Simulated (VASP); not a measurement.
# Ba4Mg4F15 (a cell with a defect) in VASP: notebook

The runs below take Ba4Mg4F15 (a cell with a defect) through single point, with PBE.

Everything below comes from runs of VASP 6.6.1. Logs are shortened: lines on timing, memory, paths and dates and some standing lists are left out, and cuts for length are marked.

### 1 The crystal as given

The cell holds a defect, 23 atoms: a = 8.181 Å, b = 7.475 Å, c = 5.772 Å, α = 90.00°, β = 90.00°, γ = 74.12°.

### 2 Single point, PBE

The input, INCAR:

```
SYSTEM = Ba4Mg4F15
PREC = Accurate
ENCUT = 520
EDIFF = 1E-7
ISMEAR = 1
SIGMA = 0.15
LREAL = Auto
LASPH = .True.
NELM = 80
ALGO = Fast
ISIF = 2
LWAVE = .False.
LCHARG = .False.
GGA = PE
NBANDS = 94
```

The input, KPOINTS:

```
Automatic mesh
0
Gamma
  2 2 3
  0 0 0
```

The input, POSCAR:

```
Ba4Mg4F15
1.0
    8.1805860000     -0.0000002800      0.0000000000
    2.0451462500     -7.1900120700      0.0000000000
    0.0000000000      0.0000000000     -5.7716300000
Ba Mg F
4 4 15
Direct
    0.4262122043      0.2921529005      0.4643674317
    0.0753255450      0.7022558418      0.9629465160
    0.9286002534      0.2922655372      0.4650086717
    0.5754226323      0.6987924067      0.9608472823
    0.2071368636      0.1732859319     -0.0022052696
    0.2945944947      0.8245891467      0.4971574754
    0.7066506083      0.1747351451     -0.0027579731
    0.7931871130      0.8275308470      0.4977604247
    0.1511520212      0.3944612234      0.2020713386
    0.3487834095      0.6032391685      0.6974442229
    0.1651841955      0.3410218133      0.7352758233
    0.3400168526      0.6564107068      0.2328021720
    0.2383729816      0.0473840558      0.3067530316
    0.2611423353      0.9489970059      0.8086247732
    0.4606816655      0.1601024949      0.0055940869
    0.0402196714      0.8395939993      0.4996163995
    0.8501934861      0.6046061842      0.6963509442
    0.6649539518      0.3421315277      0.7326640828
    0.8312033875      0.6632162395      0.2307038046
    0.7359903755      0.0590546705      0.3149044551
    0.7649638401      0.9501807117      0.8098162911
    0.9601746934      0.1601403057      0.0062100308
    0.5400543820      0.8427747812      0.5051633594
```

Potentials or basis: VASP PAW PBE potentials, release 64 (Ba_sv, Mg, F).

On the command line:

```
$ cat potpaw_PBE.64/Ba_sv/POTCAR potpaw_PBE.64/Mg/POTCAR potpaw_PBE.64/F/POTCAR > POTCAR
$ mpirun -np 1 vasp_std > vasp.out
```

OUTCAR:

```text
SYSTEM = Ba4Mg4F15
   PREC = Accurate
   ENCUT = 520
   EDIFF = 1E-7
   ISMEAR = 1
   LREAL = Auto
   LASPH = .True.
   NELM = 80
   ISIF = 2
   GGA = PE

 ion  position               nearest neighbor table
   1  0.426  0.292  0.464-  11 2.59  18 2.60  10 2.61   9 2.65  20 2.79  15 2.81  13 2.84  12 2.94
                            23 3.24  15 3.26   5 3.48   7 3.49   5 3.79   7 3.79   6 3.83   8 3.93
   2  0.075  0.702  0.963-  19 2.60   9 2.61  12 2.61  10 2.64  17 2.65  14 2.84  21 2.84  16 2.85
                            11 2.91  16 3.25  22 3.30   6 3.49   8 3.50   6 3.80   5 3.81   8 3.81
   3  0.929  0.292  0.465-  11 2.59  18 2.60  17 2.61   9 2.64  20 2.79  22 2.81  13 2.84  19 2.99
                            16 3.26  22 3.26   5 3.49   7 3.50   5 3.79   7 3.79   8 3.85   8 3.93
   4  0.575  0.699  0.961-  19 2.56  12 2.57  10 2.64  17 2.65  23 2.83  14 2.87  21 2.88  18 2.88
                            23 3.31  15 3.33   6 3.48   8 3.49   7 3.77   6 3.82   8 3.83   5 3.98
   5  0.207  0.173  0.998-  11 1.94  14 1.95   9 1.98  13 2.00  15 2.05  22 2.05   1 3.48   3 3.49
                             3 3.79   1 3.79   2 3.81   2 3.96   4 3.98
   6  0.295  0.825  0.497-  13 1.94  12 1.95  10 1.97  14 2.01  23 2.05  16 2.05   4 3.48   2 3.49
                             2 3.80   4 3.82   1 3.83   1 3.93   3 3.94
   7  0.707  0.175  0.997-  21 1.94  18 1.94  20 2.01  15 2.05  22 2.05   1 3.49   3 3.50   4 3.77
                             3 3.79   1 3.79   2 3.97   4 3.99
   8  0.793  0.828  0.498-  19 1.94  17 1.97  20 1.97  21 2.01  23 2.04  16 2.05   4 3.49   2 3.50
                             2 3.81   4 3.83   3 3.85   1 3.93   3 3.93
   9  0.151  0.394  0.202-   5 1.98   2 2.61   3 2.64   1 2.65
  10  0.349  0.603  0.697-   6 1.97   1 2.61   4 2.64   2 2.64
  11  0.165  0.341  0.735-   5 1.94   3 2.59   1 2.59   2 2.91
  12  0.340  0.656  0.233-   6 1.95   4 2.57   2 2.61   1 2.94
  13  0.238  0.047  0.307-   6 1.94   5 2.00   3 2.84   1 2.84
  14  0.261  0.949  0.809-   5 1.95   6 2.01   2 2.84   4 2.87
  15  0.461  0.160  0.006-   7 2.05   5 2.05   1 2.81   1 3.26   4 3.33
  16  0.040  0.840  0.500-   8 2.05   6 2.05   2 2.85   2 3.25   3 3.26
  17  0.850  0.605  0.696-   8 1.97   3 2.61   4 2.65   2 2.65
  18  0.665  0.342  0.733-   7 1.94   3 2.60   1 2.60   4 2.88
  19  0.831  0.663  0.231-   8 1.94   4 2.56   2 2.60   3 2.99
  20  0.736  0.059  0.315-   8 1.97   7 2.01   3 2.79   1 2.79
  21  0.765  0.950  0.810-   7 1.94   8 2.01   2 2.84   4 2.88
  22  0.960  0.160  0.006-   7 2.05   5 2.05   3 2.81   3 3.26   2 3.30
  23  0.540  0.843  0.505-   8 2.04   6 2.05   4 2.83   1 3.24   4 3.31

  LATTYP: Found a simple monoclinic cell.
 ALAT       =     7.4752188430
 B/A-ratio  =     0.7721018102
 C/A-ratio  =     1.0943607367
 COS(beta)  =    -0.2735901837

  Lattice vectors:

 A1 = (   2.0451462500,  -7.1900120700,   0.0000000000)
 A2 = (   0.0000000000,   0.0000000000,   5.7716300000)
 A3 = (  -8.1805860000,   0.0000002800,   0.0000000000)

Analysis of symmetry for initial positions (statically):
[... 166 lines left out ...]
   EFERMI_NEDOS =   21; number of points for ismear=-14 and -15
   IALGO  =     68    algorithm
   IMIX   =      4    mixing-type and parameters
     AMIX     =   0.40;   BMIX     =  1.00
     AMIX_MAG =   1.60;   BMIX_MAG =  1.00
  volume/ion in A,a.u.               =      14.76        99.61
  Fermi-wavevector in a.u.,A,eV,Ry     =   1.255166  2.371920 21.435183  1.575441
  Thomas-Fermi vector in A             =   2.388936
   LORBIT       =      0    0 simple, 1 ext, 2 COOP (PROOUT), +10 PAW based schemes
   GGA     = PE    functional components
   LHFCALC =     F    Hartree Fock is set to
   AEXX    =    0.0000 exact exchange contribution
   IVDW    =     0    specifies the selected vdW correction
   LEPSILON=     F    determine dielectric tensor
   LRPA    =     F    only Hartree local field effects (RPA)
 non-spin polarized calculation
 RMM-DIIS sequential band-by-band and
 Methfessel and Paxton  Order N= 1 SIGMA  =   0.15
  energy-cutoff  :      520.00
  volume of cell :      339.48
 maximum number of plane-waves:      9201
 NGX is ok and might be reduce to    64
   NGX = 31   NGY = 27   NGZ = 21

 number of electron     153.0000003 magnetization

 Free energy of the ion-electron system (eV)
  ---------------------------------------------------
  ext. energy  EPLUGINS =         0.00000000
  ---------------------------------------------------
  free energy    TOTEN  =      -122.53235680 eV

  energy without entropy =     -122.51830975  energy(sigma->0) =     -122.52767445

 E-fermi :   4.7615     XC(G=0):  -9.4674

 val. band max:        4.6961937470   @ k =   0.0000   0.0000   0.3333
 cond. band min:       4.7679926604   @ k =   0.5000   0.5000   0.0000
 fundamental gap:      0.0717989134
 Fermi energy:         4.7614955159

 k-point     1 :       0.0000    0.0000    0.0000
  band No.  band energies     occupation
      1     -24.5109      2.00000
      2     -24.3697      2.00000
      3     -24.2931      2.00000
      4     -24.2846      2.00000
      5     -21.6543      2.00000
      6     -21.5700      2.00000
[... 717 lines left out ...]
     87       8.1339      0.00000
     88       8.3105      0.00000
 [bands above 88 left out]

------------------------ aborting loop because EDIFF is reached ----------------------------------------

  FORCE on cell =-STRESS in cart. coord.  units (eV):
  Direction    XX          YY          ZZ          XY          YZ          ZX
  --------------------------------------------------------------------------------------
  -------------------------------------------------------------------------------------
  Total       12.3157178      8.1069921     10.4828165     -0.0183698      0.2695914      0.0015166
  in kB       58.1243085     38.2611323     49.4738895     -0.0866969      1.2723429      0.0071575
  external PRESSURE =      48.6197768 kB  Pullay stress =       0.0000000 kB

 VOLUME and BASIS-vectors are now :
 -----------------------------------------------------------------------------
  energy-cutoff  :      520.00
  volume of cell :      339.48
      direct lattice vectors                 reciprocal lattice vectors
     8.180586000 -0.000000280  0.000000000     0.122240633  0.034770452  0.000000000
     2.045146250 -7.190012070  0.000000000    -0.000000005 -0.139081826  0.000000000
     0.000000000  0.000000000 -5.771630000     0.000000000  0.000000000 -0.173261280

 POSITION                                       TOTAL-FORCE (eV/Angst)
 -----------------------------------------------------------------------------------
      4.08416     -2.10058     -2.68016         0.039375      0.065368      0.045070
      2.05242     -5.04923     -5.55777        -0.002851     -0.082543      0.007840
      8.19422     -2.10139     -2.68386        -0.043864      0.055746      0.041434
      6.13643     -5.02433     -5.54565         0.003614     -0.034602     -0.001287
      2.04890     -1.24593     -5.75890        -0.000149     -0.010522     -0.008286
      4.09636     -5.92881     -2.86941         0.004950      0.014679      0.010612
[... 15 lines left out ...]
      8.18230     -1.15141     -0.03584         0.003396      0.008299      0.028289
      6.14156     -6.05956     -2.91562         0.002467     -0.016178      0.031860
 -----------------------------------------------------------------------------------
    total drift:                                0.004272     -0.000380     -0.005259

  FREE ENERGIE OF THE ION-ELECTRON SYSTEM (eV)
  ---------------------------------------------------
  free  energy   TOTEN  =      -122.5323568033 eV

  energy  without entropy=     -122.5183097451  energy(sigma->0) =     -122.52767445
```

Run time: 4.6 min. Hardware: 1 thread of Intel Xeon 6975P-C (Granite Rapids), shared host; peak memory 0.5 GiB.

Results:

* Free energy: -122.5324 eV
* Pressure: 4.9 GPa
* Largest force: 0.129 eV/Å
* Band gap on the k mesh: none (metal or under the smearing width)

Forces on the atoms (eV/Å):
```
Ba   0.039  0.065  0.045
Ba  -0.003 -0.083  0.008
Ba  -0.044  0.056  0.041
Ba   0.004 -0.035 -0.001
Mg   0.000 -0.011 -0.008
Mg   0.005  0.015  0.011
Mg   0.003  0.014  0.010
Mg   0.001  0.017  0.009
F    0.001  0.045  0.060
F   -0.002 -0.056  0.052
F    0.001  0.004 -0.129
F   -0.015 -0.003 -0.120
F    0.002  0.047  0.018
F    0.001 -0.038  0.027
F    0.001  0.013  0.030
F    0.000 -0.009  0.025
F    0.000 -0.056  0.045
F    0.002  0.015 -0.119
F    0.010 -0.007 -0.125
F   -0.002  0.051  0.032
F   -0.010 -0.038  0.027
F    0.003  0.008  0.028
F    0.002 -0.016  0.032
```

Levels at points of the mesh, in eV from the Fermi level:
| k point | band 73 | band 74 | band 75 | band 76 | band 77 | band 78 | band 79 | band 80 |
| --- | --- | --- | --- | --- | --- | --- | --- | --- |
| (0.00, 0.00, 0.00) | -6.36 | -6.31 | -6.30 | -6.27 | -0.43 | 1.57 | 1.93 | 2.17 |
| (0.50, 0.00, 0.00) | -6.42 | -6.42 | -6.36 | -6.34 | -0.14 | 1.63 | 2.03 | 2.23 |
| (0.00, 0.50, 0.00) | -6.41 | -6.38 | -6.36 | -6.28 | -0.09 | 1.81 | 2.12 | 2.28 |
| (0.50, 0.50, 0.00) | -6.45 | -6.42 | -6.35 | -6.33 | 0.01 | 1.83 | 2.03 | 2.37 |

Caveat: the k mesh is coarse (spacing up to 0.44 Å⁻¹), so the values aren't converged; an odd number of electrons without spin polarisation forces a metal; a magnetic or distorted state may lie lower.

### 3 Single point, PBE

The input, INCAR:

```
SYSTEM = Ba4Mg4F15
PREC = Accurate ; ENCUT = 520
EDIFF = 1E-7 ; ISMEAR = 1
SIGMA = 0.15 ; LREAL = Auto
LASPH = .TRUE. ; NELM = 80
ALGO = Fast ; ISIF = 2
LWAVE = .FALSE. ; LCHARG = .TRUE.
GGA = PE ; LELF = .TRUE.
LVHAR = .TRUE. ; NBANDS = 94
```

The input, KPOINTS:

```
Automatic mesh
0
G
  2 2 3
  0 0 0
```

The input, POSCAR:

```
Ba4Mg4F15
1.0
    8.1805860000     -0.0000002800      0.0000000000
    2.0451462500     -7.1900120700      0.0000000000
    0.0000000000      0.0000000000     -5.7716300000
Ba Mg F
4 4 15
Direct
    0.4315314064      0.2935018549      0.4799153792
    0.0785549195      0.6947907638      0.9652103479
    0.9308397735      0.2908609497      0.4839431842
    0.5668767601      0.7244532819      0.9675135100
    0.2058823371      0.1735151388     -0.0008959341
    0.2937518340      0.8200390848      0.4898046133
    0.7117912236      0.1657151322      0.0119612657
    0.7959098636      0.8200131960      0.4940048132
    0.1564807865      0.3861481635      0.2176269096
    0.3508504609      0.6097366540      0.7001103674
    0.1671070701      0.3553448768      0.7509078025
    0.3454095545      0.6434143445      0.2321799907
    0.2351962158      0.0305616920      0.2856699061
    0.2465883901      0.9613001847      0.7883727820
    0.4667043556      0.1385548257      0.0086424459
    0.0439331318      0.8205311660      0.4881101179
    0.8440036467      0.6061750274      0.7008027195
    0.6423604080      0.3798033708      0.8307746685
    0.8311153781      0.6587197241      0.2253042901
    0.7436378171      0.0539745675      0.3190930465
    0.7731892955      0.9606855616      0.7946715226
    0.9565695079      0.1719729703      0.0066878854
    0.5377676756      0.8533811612      0.5011040209
```

Potentials or basis: VASP PAW PBE potentials, release 64 (Ba_sv, Mg, F).

On the command line:

```
$ cat potpaw_PBE.64/Ba_sv/POTCAR potpaw_PBE.64/Mg/POTCAR potpaw_PBE.64/F/POTCAR > POTCAR
$ mpirun -np 1 vasp_std > vasp.out
```

Run time: 4.8 min. Hardware: 1 thread of Intel Xeon 6975P-C (Granite Rapids), shared host; peak memory 0.5 GiB.

Results (log left out):

```
Free energy            : -122.1832 eV
Pressure               : 4.7 GPa
Largest force          : 0.902 eV/Å
Band gap on the k mesh : none (metal or under the smearing width)
```

Forces on the atoms (eV/Å):
```
Ba   0.125  0.105 -0.025
Ba   0.027 -0.130 -0.008
Ba  -0.174  0.082 -0.022
Ba  -0.024  0.025 -0.014
Mg   0.003 -0.021 -0.028
Mg   0.010  0.015 -0.034
Mg  -0.010 -0.091 -0.082
Mg   0.009 -0.039 -0.034
F   -0.009  0.056 -0.015
F   -0.030 -0.069  0.049
F   -0.025  0.020 -0.128
F   -0.017 -0.027 -0.130
F   -0.004 -0.028 -0.074
F    0.026 -0.041 -0.024
F   -0.006 -0.041 -0.047
F   -0.014 -0.027 -0.012
F    0.018 -0.088  0.019
F    0.104  0.282  0.850
F    0.023 -0.013 -0.160
F   -0.007  0.068 -0.021
F   -0.032 -0.068 -0.041
F    0.005  0.007 -0.026
F    0.001  0.023  0.006
```

Stress tensor (GPa, compression positive):
```
 5.24 -0.04 -0.01
-0.04  4.22 -0.67
-0.01 -0.67  4.79
```

Levels at points of the mesh, in eV from the Fermi level:
```
           k point  band 74  band 75  band 76  band 77  band 78  band 79
(0.00, 0.00, 0.00)    -6.74    -6.72    -6.56    -0.52     1.02     1.50
(0.50, 0.00, 0.00)    -6.82    -6.77    -6.61    -0.11     1.25     1.50
(0.00, 0.50, 0.00)    -6.79    -6.76    -6.58    -0.19     1.24     1.56
(0.50, 0.50, 0.00)    -6.83    -6.77    -6.58     0.02     1.43     1.63
```

Caveat: the k mesh is coarse (spacing up to 0.44 Å⁻¹), so the values aren't converged; an odd number of electrons without spin polarisation forces a metal; a magnetic or distorted state may lie lower.

### 4 Single point, PBE

The input, INCAR:

```
  ALGO = Fast
  EDIFF = 1E-7
  ENCUT = 520
  GGA = PE
  ISIF = 2
  ISMEAR = 1
  LASPH = True
  LCHARG = True
  LELF = True
  LREAL = Auto
  LVHAR = True
  LWAVE = False
  NBANDS = 94
  NELM = 80
  PREC = Accurate
  SIGMA = 0.15
```

The input, KPOINTS:

```
k-points
0
Gamma
  2 2 3
```

The input, POSCAR:

```
Ba4Mg4F15
1.0
    8.1805860000     -0.0000002800      0.0000000000
    2.0451462500     -7.1900120700      0.0000000000
    0.0000000000      0.0000000000     -5.7716300000
Ba Mg F
4 4 15
Direct
    0.4280605260      0.2962541453      0.4748417691
    0.0799636797      0.6940155217      0.9666175760
    0.9377929651      0.2904432868      0.4821963639
    0.5613904101      0.7413921967      0.9690725150
    0.2054513827      0.1733554729     -0.0014375488
    0.2942935070      0.8188581410      0.4911309284
    0.7163117590      0.1543151512      0.0048393608
    0.7960376236      0.8183266898      0.4932024402
    0.1559643356      0.3882403714      0.2113907163
    0.3544975801      0.6085804666      0.7033827532
    0.1685600091      0.3567081568      0.7536295639
    0.3471862326      0.6410217198      0.2370964528
    0.2363251651      0.0253628133      0.2797154357
    0.2446364006      0.9623325892      0.7870766144
    0.4674993453      0.1354980853      0.0044361818
    0.0442458744      0.8187799868      0.4890164477
    0.8425301942      0.6039104972      0.7029556642
    0.6273778090      0.4040052779      0.9658834679
    0.8301923794      0.6563339145      0.2269355451
    0.7434317513      0.0556281113      0.3151290017
    0.7767829368      0.9549612317      0.7923853400
    0.9562500835      0.1716987010      0.0038541972
    0.5371045368      0.8574429069      0.5025613215
```

On the command line:

```
$ cat potpaw_PBE.64/Ba_sv/POTCAR potpaw_PBE.64/Mg/POTCAR potpaw_PBE.64/F/POTCAR > POTCAR
$ mpirun -np 1 vasp_std > vasp.out
```

It took 4.9 min on 1 thread of Intel Xeon 6975P-C (Granite Rapids), shared host; peak memory 0.5 GiB.

Results (log left out):

```yaml
Free_energy: -121.6404 eV
Pressure: 5.5 GPa
Largest_force: 0.208 eV/Å
Band_gap_on_the_k_mesh: none (metal or under the smearing width)
```

Forces in eV/Å, atoms in the order of the input:
```
Ba   0.141  0.085  0.005
Ba   0.008 -0.113  0.009
Ba  -0.138  0.083  0.004
Ba   0.006 -0.177 -0.001
Mg   0.015 -0.026  0.004
Mg   0.010  0.032 -0.018
Mg   0.016 -0.015 -0.004
Mg   0.011 -0.018  0.006
F   -0.008  0.046  0.073
F    0.020 -0.071  0.055
F   -0.003  0.024 -0.107
F    0.004 -0.018 -0.110
F   -0.013  0.034  0.023
F    0.002 -0.042  0.036
F   -0.025 -0.021  0.012
F   -0.011 -0.014  0.013
F   -0.018 -0.076  0.020
F   -0.010  0.207 -0.001
F   -0.005  0.009 -0.109
F   -0.001  0.067  0.032
F   -0.006 -0.019  0.007
F    0.005  0.020  0.023
F    0.001  0.001  0.028
```

Stress tensor (GPa, compression positive):
```
 5.09 -0.09 -0.03
-0.09  5.74  0.14
-0.03  0.14  5.71
```

Levels at points of the mesh, in eV from the Fermi level:
```
           k point  band 73  band 74  band 75  band 76  band 77  band 78  band 79  band 80  band 81  band 82
(0.00, 0.00, 0.00)    -7.11    -7.10    -7.04    -6.75    -0.64     0.59     0.94     1.44     1.61     1.76
(0.50, 0.00, 0.00)    -7.17    -7.15    -7.13    -6.77    -0.02     0.84     1.08     1.34     1.59     1.70
(0.00, 0.50, 0.00)    -7.15    -7.12    -7.05    -6.79    -0.27     0.63     1.19     1.37     1.69     1.80
(0.50, 0.50, 0.00)    -7.21    -7.15    -7.13    -6.80     0.11     0.86     1.34     1.52     1.65     1.74
```

Caveat: the k mesh is coarse (spacing up to 0.44 Å⁻¹), so the values aren't converged; an odd number of electrons without spin polarisation forces a metal; a magnetic or distorted state may lie lower. The run has no spin-orbit coupling, so splittings on Ba are missing.
